The gap of Cs₂AgBiBr₆ runs from a valence top at X, made of Ag 4d and Br 4p states, to a conduction bottom at L with much Bi 6p character. Its computed size depends on how a functional spaces filled and empty states, and on spin–orbit coupling in bismuth.

The measured value comes from "Ultrafast Excited-State Localization in Cs2AgBiBr6 Double Perovskite" (2021, doi:10.1021/acs.jpclett.1c00653), from a quadratic fit to weak absorption below the direct gap.

```
quantity, as the paper describes it                                      measured  unit  conditions  method                           source
gap: indirect gap from quadratic fit to absorption below the direct gap  1.9       eV    295 K       optical absorption spectroscopy  this paper
```

The paper calls this an estimate, and its main text gives no error. The room-temperature values it cites span 1.79–2.25 eV, but calculations are among them, so the range is no error bar. Nor is the 1.95 eV luminescence a second measurement, since the paper assigns it to colour centres.

LDA and PBE serve as baselines, expected to fall well short. r2SCAN should recover part of the gap at moderate cost, and PBE+SOC isolates the relativistic share. All were run with VASP at the PBEsol cell.

```
quantity                level                       computed  measured  computed − measured  CPU time in min (processor)
indirect band gap (eV)  LDA at the PBEsol cell      1.04      1.9       −0.86 (−45.2 %)      32 (Xeon 6975P)
                        PBE at the PBEsol cell      1.19                −0.71 (−37.5 %)      32 (Xeon 6975P)
                        PBE+SOC at the PBEsol cell  1.03                −0.87 (−45.9 %)      170 (Xeon 6975P)
                        r2SCAN at the PBEsol cell   1.55                −0.35 (−18.4 %)      85 (Xeon 6975P)
```

In the spin–orbit run, `LSORBIT` is the decisive setting. The 4×4×4 mesh already contains X and L, and the result stands in the line "fundamental gap".

The input:

```
=== INCAR ===
SYSTEM = Cs2AgBiBr6
PREC = Accurate ; ENCUT = 520
EDIFF = 1E-6 ; ISMEAR = 0
SIGMA = 0.03 ; LREAL = .FALSE.
LASPH = .TRUE. ; NELM = 80
ALGO = Fast ; ISIF = 2
LWAVE = .FALSE. ; LCHARG = .FALSE.
LNONCOLLINEAR = .TRUE. ; MAGMOM = 0 0 0 0 0 0 0 0 0 0 0 0 0 0 0 0 0 0 0 0 0 0 0 0 0 0 0 0 0 0
LORBIT = 11 ; LSORBIT = .TRUE.
GGA_COMPAT = .FALSE. ; LMAXMIX = 4
GGA = PE ; NBANDS = 106
KPAR = 4
=== KPOINTS ===
regular mesh
0
G
  4 4 4
  0 0 0
=== KPOINTS_OPT ===
explicit points
252
Reciprocal
 0.0000000000  0.0000000000  0.0000000000 1
 0.0357142857  0.0000000000  0.0357142857 1
 0.0714285714  0.0000000000  0.0714285714 1
 0.1071428571  0.0000000000  0.1071428571 1
 0.1428571429  0.0000000000  0.1428571429 1
 0.1785714286  0.0000000000  0.1785714286 1
[...]
=== POSCAR ===
Cs2AgBiBr6
1.0
    0.0000000000      5.5936098718      5.5936098718
    5.5936098718      0.0000000000      5.5936098718
    5.5936098718      5.5936098718      0.0000000000
  Cs              Ag              Bi              Br
     2     1     1     6
Direct
     0.2500000000000000    0.2500000000000000    0.2500000000000000
     0.7500000000000000    0.7500000000000000    0.7500000000000000
     0.5000000000000000    0.5000000000000000    0.5000000000000000
     0.0000000000000000    0.0000000000000000    0.0000000000000000
     0.2539881990043966    0.7460118009956034    0.2539881990043966
     0.2539881990043966    0.7460118009956034    0.7460118009956034
     0.7460118009956034    0.2539881990043966    0.7460118009956034
     0.7460118009956034    0.2539881990043966    0.2539881990043966
     0.2539881990043966    0.2539881990043966    0.7460118009956034
     0.7460118009956034    0.7460118009956034    0.2539881990043966
=== PAW datasets ===
Cs_sv Ag Bi_d Br (PBE set)
[the cell comes from an earlier relaxation]
```

Launched with:

```
mpirun -np 4 vasp_ncl > vasp.out
```

Output ([...] marks what is left out):

```
--- OUTCAR ---
 Subroutine INISYM returns: Found 48 space group operations
[...]
 Fermi energy:         1.7397439087
[...]
 val. band max:        1.5818530900   @ k =   0.5000   0.5000   0.0000
 cond. band min:       2.6098224136   @ k =   0.5000   0.0000   0.0000
 fundamental gap:      1.0279693236
[...]
 magnetization (x)
# of ion       s       p       d       tot
    1       -0.000  -0.000   0.000  -0.000
    2       -0.000  -0.000   0.000  -0.000
    3        0.000   0.000  -0.000   0.000
    4       -0.000  -0.000  -0.000  -0.000
    5       -0.000   0.000   0.000  -0.000
    6        0.000   0.000  -0.000  -0.000
    7       -0.000   0.000   0.000   0.000
    8        0.000   0.000  -0.000  -0.000
    9        0.000   0.000  -0.000   0.000
   10        0.000   0.000  -0.000   0.000
tot         -0.000   0.000  -0.000   0.000
[...]
[levels in eV at the symmetry points, from vasprun.xml: the highest filled | the lowest empty]
  Γ     0.3658   0.3658   0.9470   0.9470   0.9470   0.9470  |   2.7623   2.7623   4.1578   4.1578
  K     0.1408   0.1408   0.5605   0.5605   1.3559   1.3559  |   3.3183   3.3183   4.5783   4.5783
  L     0.1387   0.1387   0.1754   0.1754   0.4454   0.4454  |   2.6098   2.6098   4.7943   4.7943
  U     0.1408   0.1408   0.5605   0.5605   1.3559   1.3559  |   3.3183   3.3183   4.5783   4.5783
  W     0.0997   0.0997   0.2940   0.2940   1.4797   1.4797  |   3.4138   3.4138   4.6421   4.6421
  X     0.2933   0.2933   0.9284   0.9284   1.5819   1.5819  |   3.3160   3.3160   4.7392   4.7392
  valence top 1.5819, conduction bottom 2.6098 over the mesh and all further points
```

It took 43 min of wall time (2.9 h of CPU time) on 4 MPI ranks of Intel Xeon 6975P-C (Granite Rapids), shared host; peak memory 1.6 GiB.

Plain PBE drops the spinor settings and needs about half the bands.

The input, as changes against the previous one (- removed, + added):

```diff
-INCAR: GGA_COMPAT = F
-INCAR: LNONCOLLINEAR = T
-INCAR: LORBIT = 11
-INCAR: LSORBIT = T
-INCAR: MAGMOM = 0 0 0 0 0 0 0 0 0 0 0 0 0 0 0 0 0 0 0 0 0 0 0 0 0 0 0 0 0 0
-INCAR: NBANDS = 106
+INCAR: NBANDS = 54
```

Command:

```
mpirun -np 4 vasp_std > vasp.out
```

What it prints ([...] marks what is left out):

```
--- OUTCAR ---
 Subroutine INISYM returns: Found 48 space group operations
 Found      8 irreducible k-points:
   k-points           NKPTS =      8   k-points in BZ     NKDIM =      8   number of bands    NBANDS=     54
[...]
 Fermi energy:         1.7678659937
[...]
 val. band max:        1.5678236264   @ k =   0.5000   0.5000   0.0000
 cond. band min:       2.7563264687   @ k =   0.5000   0.0000   0.0000
 fundamental gap:      1.1885028423
[...]
[levels in eV at the symmetry points, from vasprun.xml: the highest filled | the lowest empty]
  Γ     0.2922   0.2922   0.9355   0.9355  |   3.7109   3.7109   3.7109
  K    -0.0491   0.1110   0.5615   1.3417  |   3.8103   4.4865   4.7320
  L    -0.0309   0.0445   0.2958   0.2958  |   2.7563   5.1334   5.1334
  U    -0.0491   0.1110   0.5615   1.3417  |   3.8103   4.4865   4.7320
  W     0.0295   0.0295   0.2879   1.4667  |   4.1566   4.4135   4.4135
  X    -0.0694   0.2732   0.9290   1.5679  |   4.2136   4.2136   4.5757
  valence top 1.5679, conduction bottom 2.7563 over the mesh and all further points
```

It took 8.2 min of wall time (32 min of CPU time) on 4 MPI ranks of Intel Xeon 6975P-C (Granite Rapids), shared host; peak memory 0.57 GiB.

The level lists show what the coupling does. At Γ, three degenerate empty levels at 3.71 eV split, and the lowest pair drops to 2.76 eV. At L the lowest empty level already stands 2.4 eV below the next and sinks only from 2.76 to 2.61 eV. The indirect gap therefore shrinks by just 0.16 eV. PBE beats PBE+SOC only by leaving this out, and r2SCAN, also run without it, would probably fall to about 1.4 eV.

Could the comparison itself be at fault? Vibrations usually close gaps, which would deepen the miss. Here, however, the paper finds the indirect gap rising between 4 and 295 K, so warming may account for some of the shortfall, though that range crosses a change from a tetragonal to the cubic phase modelled here; with electron–phonon coupling this strong, the zero-point share stays open. An indirect exciton or Ag–Bi disorder would lower the measured onset, and so cannot explain computed gaps that are too small. The geometry was not tested. The PBEsol cell edge is 11.19 Å against 11.23 Å in the start structure (itself good to about 1 % at best), and the bonds that set the band edges differ more, Ag–Br being 2.75 against 2.80 Å and Bi–Br 2.84 against 2.81 Å. This may shift the gap somewhat, though hardly by the 0.87 eV that PBE+SOC lacks. Most of the miss is plausibly the familiar semilocal underestimate.

The direct gap is a less tidy check. The paper's 3.03 eV at 295 K exceeds LDA (2.17), PBE (2.30) and r2SCAN (2.66) by nearly the amounts missing from the indirect gap, but PBE+SOC (1.73) by roughly 1.3 eV. That measured edge relies on reading the 2.8 eV peak as an exciton, which is disputed. Other cited values are 2.85–3.20 eV, and 2.2–2.41 eV from Tauc plots that the paper suspects of mistaking the exciton for the edge. Perhaps the lowest direct transition absorbs too weakly to mark the fitted edge; the band runs compared here give no transition strengths, and a separate PBE optics run leaves out the spin–orbit coupling at issue, so the point stays open.

For a gap meant to match experiment, the sensible next rung is a screened hybrid with spin–orbit coupling, generally far dearer. The planned hybrid gaps were not finished in time, a TB-mBJ run ended unconverged, and TB-mBJ+SOC timed out.

None of the four levels reproduces the indirect gap: r2SCAN comes nearest, yet is 0.35 eV short even without spin–orbit coupling. PBE+SOC is suited to showing at which points of the Brillouin zone the band edges lie and how the coupling moves them, not to giving the size of the gap.

1 further measured value of the paper is not compared: no like quantity was computed, the conditions lie outside the computed range, the units could not be converted, or the value follows from others.
